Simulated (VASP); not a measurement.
# Li2S (Fm-3m) in VASP: single point with PBE

Aim: the single point of Li2S with PBE.

All numbers are computed with VASP 6.6.1; they aren't measurements. Logs are shortened: lines on timing, memory, paths and dates and some standing lists are left out, and cuts for length are marked.

### 1 The structure

It takes space group Fm-3m (No. 225, cubic). Conventional cell: a = 5.689 Å, b = 5.689 Å, c = 5.689 Å, α = 90.00°, β = 90.00°, γ = 90.00°. S (site symmetry m-3m) is surrounded by 8 Li at 2.46 Å. Li (site symmetry -43m) has 4 S at 2.46 Å as nearest neighbours.

### 2 Single point, PBE

Contents of INCAR:

```
  PREC = Accurate
  ENCUT = 520
  EDIFF = 1E-6
  ISMEAR = 0
  SIGMA = 0.01
  LREAL = False
  LASPH = True
  NELM = 80
  ALGO = Normal
  ISIF = 2
  LWAVE = False
  LCHARG = False
  GGA = PE
  NBANDS = 13
```

Contents of KPOINTS:

```
regular mesh
0
Gamma
  7 7 7
```

Contents of POSCAR:

```
Li2S
1.0
    0.0000000000      2.8445000000      2.8445000000
    2.8445000000      0.0000000000      2.8445000000
    2.8445000000      2.8445000000      0.0000000000
S Li
1 2
Direct
    0.0000000000      0.0000000000      0.0000000000
    0.7500000000      0.7500000000      0.7500000000
    0.2500000000      0.2500000000      0.2500000000
```

Potentials or basis: VASP PAW PBE potentials, release 64 (S, Li_sv).

Launch:

```console
$ cat potpaw_PBE.64/S/POTCAR potpaw_PBE.64/Li_sv/POTCAR > POTCAR
$ mpirun -np 1 vasp_std > vasp.out
```

OUTCAR:

```text
PREC = Accurate
   ENCUT = 520
   EDIFF = 1E-6
   ISMEAR = 0
   LREAL = False
   LASPH = True
   NELM = 80
   ISIF = 2
   GGA = PE

 ion  position               nearest neighbor table
   1  0.000  0.000  0.000-   2 2.46   2 2.46   2 2.46   2 2.46   3 2.46   3 2.46   3 2.46   3 2.46

   2  0.750  0.750  0.750-   1 2.46   1 2.46   1 2.46   1 2.46
   3  0.250  0.250  0.250-   1 2.46   1 2.46   1 2.46   1 2.46

  LATTYP: Found a face centered cubic cell.
 ALAT       =     5.6890000000

  Lattice vectors:

 A1 = (   0.0000000000,   2.8445000000,   2.8445000000)
 A2 = (   2.8445000000,   0.0000000000,   2.8445000000)
 A3 = (   2.8445000000,   2.8445000000,   0.0000000000)

Analysis of symmetry for initial positions (statically):
=====================================================================
 Subroutine PRICEL returns:
 Original cell was already a primitive cell.

 Routine SETGRP: Setting up the symmetry group for a
 face centered cubic supercell.

 Subroutine GETGRP returns: Found 48 space group operations
 (whereof 48 operations were pure point group operations)
 out of a pool of 48 trial point group operations.

The static configuration has the point symmetry O_h .

Analysis of symmetry for dynamics (positions and initial velocities):
=====================================================================
 Subroutine PRICEL returns:
 Original cell was already a primitive cell.

 Routine SETGRP: Setting up the symmetry group for a
 face centered cubic supercell.

 Subroutine GETGRP returns: Found 48 space group operations
 (whereof 48 operations were pure point group operations)
 out of a pool of 48 trial point group operations.

The dynamic configuration has the point symmetry O_h .

 Subroutine INISYM returns: Found 48 space group operations
 (whereof 48 operations are pure point group operations),
 and found     1 'primitive' translations

----------------------------------------------------------------------------------------

                                     Primitive cell

  volume of cell :      46.0307

  direct lattice vectors                    reciprocal lattice vectors
     0.000000000  2.844500000  2.844500000    -0.175777817  0.175777817  0.175777817
     2.844500000  0.000000000  2.844500000     0.175777817 -0.175777817  0.175777817
     2.844500000  2.844500000  0.000000000     0.175777817  0.175777817 -0.175777817

  length of vectors
     4.022730478  4.022730478  4.022730478     0.304456110  0.304456110  0.304456110

  position of ions in fractional coordinates (direct lattice)
     0.000000000  0.000000000  0.000000000
     0.750000000  0.750000000  0.750000000
     0.250000000  0.250000000  0.250000000

  ion indices of the primitive-cell ions
   primitive index   ion index
                 1           1
                 2           2
                 3           3

----------------------------------------------------------------------------------------

 KPOINTS: regular mesh

Automatic generation of k-mesh.
 Grid dimensions read from file:
 generate k-points for:    7    7    7

 Generating k-lattice:

  Cartesian coordinates                     Fractional coordinates (reciprocal lattice)
    -0.025111117  0.025111117  0.025111117     0.142857143  0.000000000  0.000000000
     0.025111117 -0.025111117  0.025111117     0.000000000  0.142857143  0.000000000
     0.025111117  0.025111117 -0.025111117     0.000000000  0.000000000  0.142857143

  Length of vectors
     0.043493730  0.043493730  0.043493730

  Shift w.r.t. Gamma in fractional coordinates (k-lattice)
     0.000000000  0.000000000  0.000000000

 Subroutine IBZKPT returns following result:
 ===========================================

 Found     20 irreducible k-points:

 Following reciprocal coordinates:
            Coordinates               Weight
  0.000000  0.000000  0.000000      1.000000
  0.142857  0.000000  0.000000      8.000000
  0.285714  0.000000  0.000000      8.000000
  0.428571  0.000000  0.000000      8.000000
  0.142857  0.142857  0.000000      6.000000
  0.285714  0.142857  0.000000     24.000000
[... 12 lines left out ...]
 -0.428571  0.428571  0.142857     24.000000
 -0.285714  0.428571  0.142857     24.000000
   k-points           NKPTS =     20   k-points in BZ     NKDIM =     20   number of bands    NBANDS=     13
   number of dos      NEDOS =    301   number of ions     NIONS =      3
   total plane-waves  NPLWV =  27000
   dimension x,y,z NGX =    30 NGY =   30 NGZ =   30
   dimension x,y,z NGXF=    60 NGYF=   60 NGZF=   60
   ions per type =               1   2
   NGX,Y,Z   is equivalent  to a cutoff of  12.40, 12.40, 12.40 a.u.
   NGXF,Y,Z  is equivalent  to a cutoff of  24.80, 24.80, 24.80 a.u.
 SYSTEM =  unknown system
   PREC   = accura    normal or accurate (medium, high low for compatibility)
   ISTART =      0    job   : 0-new  1-cont  2-samecut
   ICHARG =      2    charge: 1-file 2-atom 10-const
   ISPIN  =      1    spin polarized calculation?
   LNONCOLLINEAR =      F non collinear calculations
   LSORBIT =      F    spin-orbit coupling
   LASPH  =      T    aspherical Exc in radial PAW
   ENCUT  =  520.0 eV  38.22 Ry    6.18 a.u.   7.48  7.48  7.48*2*pi/ulx,y,z
   NELM   =     80;   NELMIN=  2; NELMDL= -5     # of ELM steps
   EDIFF  = 0.1E-05   stopping-criterion for ELM
   LREAL  =      F    real-space projection
   EDIFFG = 0.1E-04   stopping-criterion for IOM
   NSW    =      0    number of steps for IOM
   IBRION =     -1    ionic relax: 0-MD 1-quasi-New 2-CG
   NFREE  =      0    steps in history (QN), initial steepest desc. (CG)
   ISIF   =      2    stress and relaxation
   ISYM   =      2    0-nonsym 1-usesym 2-fastsym
   POTIM  = 0.5000    time-step for ionic-motion
   TEBEG  =    0.0;   TEEND  =   0.0 temperature during run
   PSTRESS=    0.0 pullay stress
   NELECT =      12.0000    total number of electrons
   NUPDOWN=      -1.0000    fix difference up-down
   EMIN   =  10.00;   EMAX   =-10.00  energy-range for DOS
   EFERMI =   0.00;   METHOD = LEGACY
   ISMEAR =     0;   SIGMA  =   0.01  broadening in eV -4-tet -1-fermi 0-gaus
   EFERMI_NEDOS =   21; number of points for ismear=-14 and -15
   IALGO  =     38    algorithm
   IMIX   =      4    mixing-type and parameters
     AMIX     =   0.40;   BMIX     =  1.00
     AMIX_MAG =   1.60;   BMIX_MAG =  1.00
  volume/ion in A,a.u.               =      15.34       103.54
  Fermi-wavevector in a.u.,A,eV,Ry     =   1.045810  1.976294 14.880934  1.093718
  Thomas-Fermi vector in A             =   2.180621
   LORBIT       =      0    0 simple, 1 ext, 2 COOP (PROOUT), +10 PAW based schemes
   GGA     = PE    functional components
   LHFCALC =     F    Hartree Fock is set to
   AEXX    =    0.0000 exact exchange contribution
   IVDW    =     0    specifies the selected vdW correction
   LEPSILON=     F    determine dielectric tensor
   LRPA    =     F    only Hartree local field effects (RPA)
 non-spin polarized calculation
 Gauss-broadening in eV      SIGMA  =   0.01
  energy-cutoff  :      520.00
  volume of cell :       46.03
 maximum number of plane-waves:      1259
 NGX is ok and might be reduce to    30
   NGX = 15   NGY = 15   NGZ = 15

 number of electron      11.9999991 magnetization

 Free energy of the ion-electron system (eV)
  ---------------------------------------------------
  ext. energy  EPLUGINS =         0.00000000
  ---------------------------------------------------
  free energy    TOTEN  =       -11.99548504 eV

  energy without entropy =      -11.99548504  energy(sigma->0) =      -11.99548504

 E-fermi :   1.5730     XC(G=0):  -8.5251

 val. band max:        1.4937890076   @ k =   0.0000   0.0000   0.0000
 cond. band min:       5.0272637293   @ k =   0.4286   0.4286   0.0000
 fundamental gap:      3.5334747217
 Fermi energy:         1.5729940350

 k-point     1 :       0.0000    0.0000    0.0000
  band No.  band energies     occupation
      1     -42.6779      2.00000
      2     -42.6344      2.00000
      3      -9.5415      2.00000
      4       1.4938      2.00000
      5       1.4938      2.00000
      6       1.4938      2.00000
      7       5.7939      0.00000
      8       7.7254      0.00000
      9       7.7254      0.00000
     10       7.7254      0.00000
     11      12.6855      0.00000
     12      12.6855      0.00000
     13      13.9443      0.00000

 k-point     2 :       0.1429    0.0000    0.0000
  band No.  band energies     occupation
      1     -42.6756      2.00000
      2     -42.6364      2.00000
      3      -9.4679      2.00000
      4       0.7465      2.00000
      5       1.3812      2.00000
      6       1.3812      2.00000
      7       6.3228      0.00000
      8       8.0213      0.00000
      9       8.0213      0.00000
     10       8.1836      0.00000
     11      11.5935      0.00000
     12      11.5935      0.00000
     13      14.1388      0.00000

 k-point     3 :       0.2857    0.0000    0.0000
  band No.  band energies     occupation
      1     -42.6692      2.00000
      2     -42.6421      2.00000
      3      -9.2894      2.00000
      4      -0.4888      2.00000
      5       1.1590      2.00000
      6       1.1590      2.00000
      7       7.0613      0.00000
      8       8.2963      0.00000
      9       8.2963      0.00000
     10       9.1771      0.00000
     11      11.5255      0.00000
     12      11.5255      0.00000
     13      14.7008      0.00000
[... 241 lines left out ...]
 k-point    19 :      -0.4286    0.4286    0.1429
  band No.  band energies     occupation
      1     -42.6603      2.00000
      2     -42.6498      2.00000
      3      -8.9968      2.00000
      4      -0.6253      2.00000
      5      -0.0464      2.00000
      6       0.0405      2.00000
      7       6.0026      0.00000
      8       9.1882      0.00000
      9       9.9022      0.00000
     10      12.1426      0.00000
     11      12.3485      0.00000
     12      13.5913      0.00000
     13      14.9547      0.00000

 k-point    20 :      -0.2857    0.4286    0.1429
  band No.  band energies     occupation
      1     -42.6559      2.00000
      2     -42.6541      2.00000
      3      -8.9789      2.00000
      4      -0.5913      2.00000
      5      -0.3789      2.00000
      6       0.1374      2.00000
      7       6.7918      0.00000
      8       8.9864      0.00000
      9      10.3283      0.00000
     10      10.8496      0.00000
     11      12.5112      0.00000
     12      12.6856      0.00000
     13      15.1042      0.00000

------------------------ aborting loop because EDIFF is reached ----------------------------------------

  FORCE on cell =-STRESS in cart. coord.  units (eV):
  Direction    XX          YY          ZZ          XY          YZ          ZX
  --------------------------------------------------------------------------------------
  -------------------------------------------------------------------------------------
  Total        0.0777122      0.0777122      0.0777122      0.0000000     -0.0000000      0.0000000
  in kB        2.7049039      2.7049039      2.7049039      0.0000000     -0.0000000      0.0000000
  external PRESSURE =       2.7049039 kB  Pullay stress =       0.0000000 kB

 VOLUME and BASIS-vectors are now :
 -----------------------------------------------------------------------------
  energy-cutoff  :      520.00
  volume of cell :       46.03
      direct lattice vectors                 reciprocal lattice vectors
     0.000000000  2.844500000  2.844500000    -0.175777817  0.175777817  0.175777817
     2.844500000  0.000000000  2.844500000     0.175777817 -0.175777817  0.175777817
     2.844500000  2.844500000  0.000000000     0.175777817  0.175777817 -0.175777817

 POSITION                                       TOTAL-FORCE (eV/Angst)
 -----------------------------------------------------------------------------------
      0.00000      0.00000      0.00000        -0.000000      0.000000     -0.000000
      4.26675      4.26675      4.26675        -0.000000     -0.000000     -0.000000
      1.42225      1.42225      1.42225         0.000000      0.000000      0.000000
 -----------------------------------------------------------------------------------
    total drift:                                0.000000     -0.000000      0.000000

  FREE ENERGIE OF THE ION-ELECTRON SYSTEM (eV)
  ---------------------------------------------------
  free  energy   TOTEN  =       -11.9954850378 eV

  energy  without entropy=      -11.9954850378  energy(sigma->0) =      -11.99548504
```

It took 15 s on 1 thread of Intel Xeon Platinum 8259CL at 2.50GHz (Skylake/Cascade Lake), shared host; peak memory 0.16 GiB.

Results:

| Item | Value |
| --- | --- |
| Free energy | -11.9955 eV |
| Band gap on the k mesh | 3.53 eV, indirect (least direct gap 4.30 eV) |

Levels at points of the mesh, in eV from the valence-band top:
| k point | band 3 | band 4 | band 5 | band 6 | band 7 | band 8 | band 9 | band 10 |
| --- | --- | --- | --- | --- | --- | --- | --- | --- |
| (0.00, 0.00, 0.00) | -11.04 | 0.00 | 0.00 | 0.00 | 4.30 | 6.23 | 6.23 | 6.23 |

Caveat: the cutoff is under 1.25 times the usual one of these potentials, so pressure, stress and relaxed cells hold a basis-set (Pulay) error; an odd mesh through Γ misses points on the zone boundary, where band edges often lie.
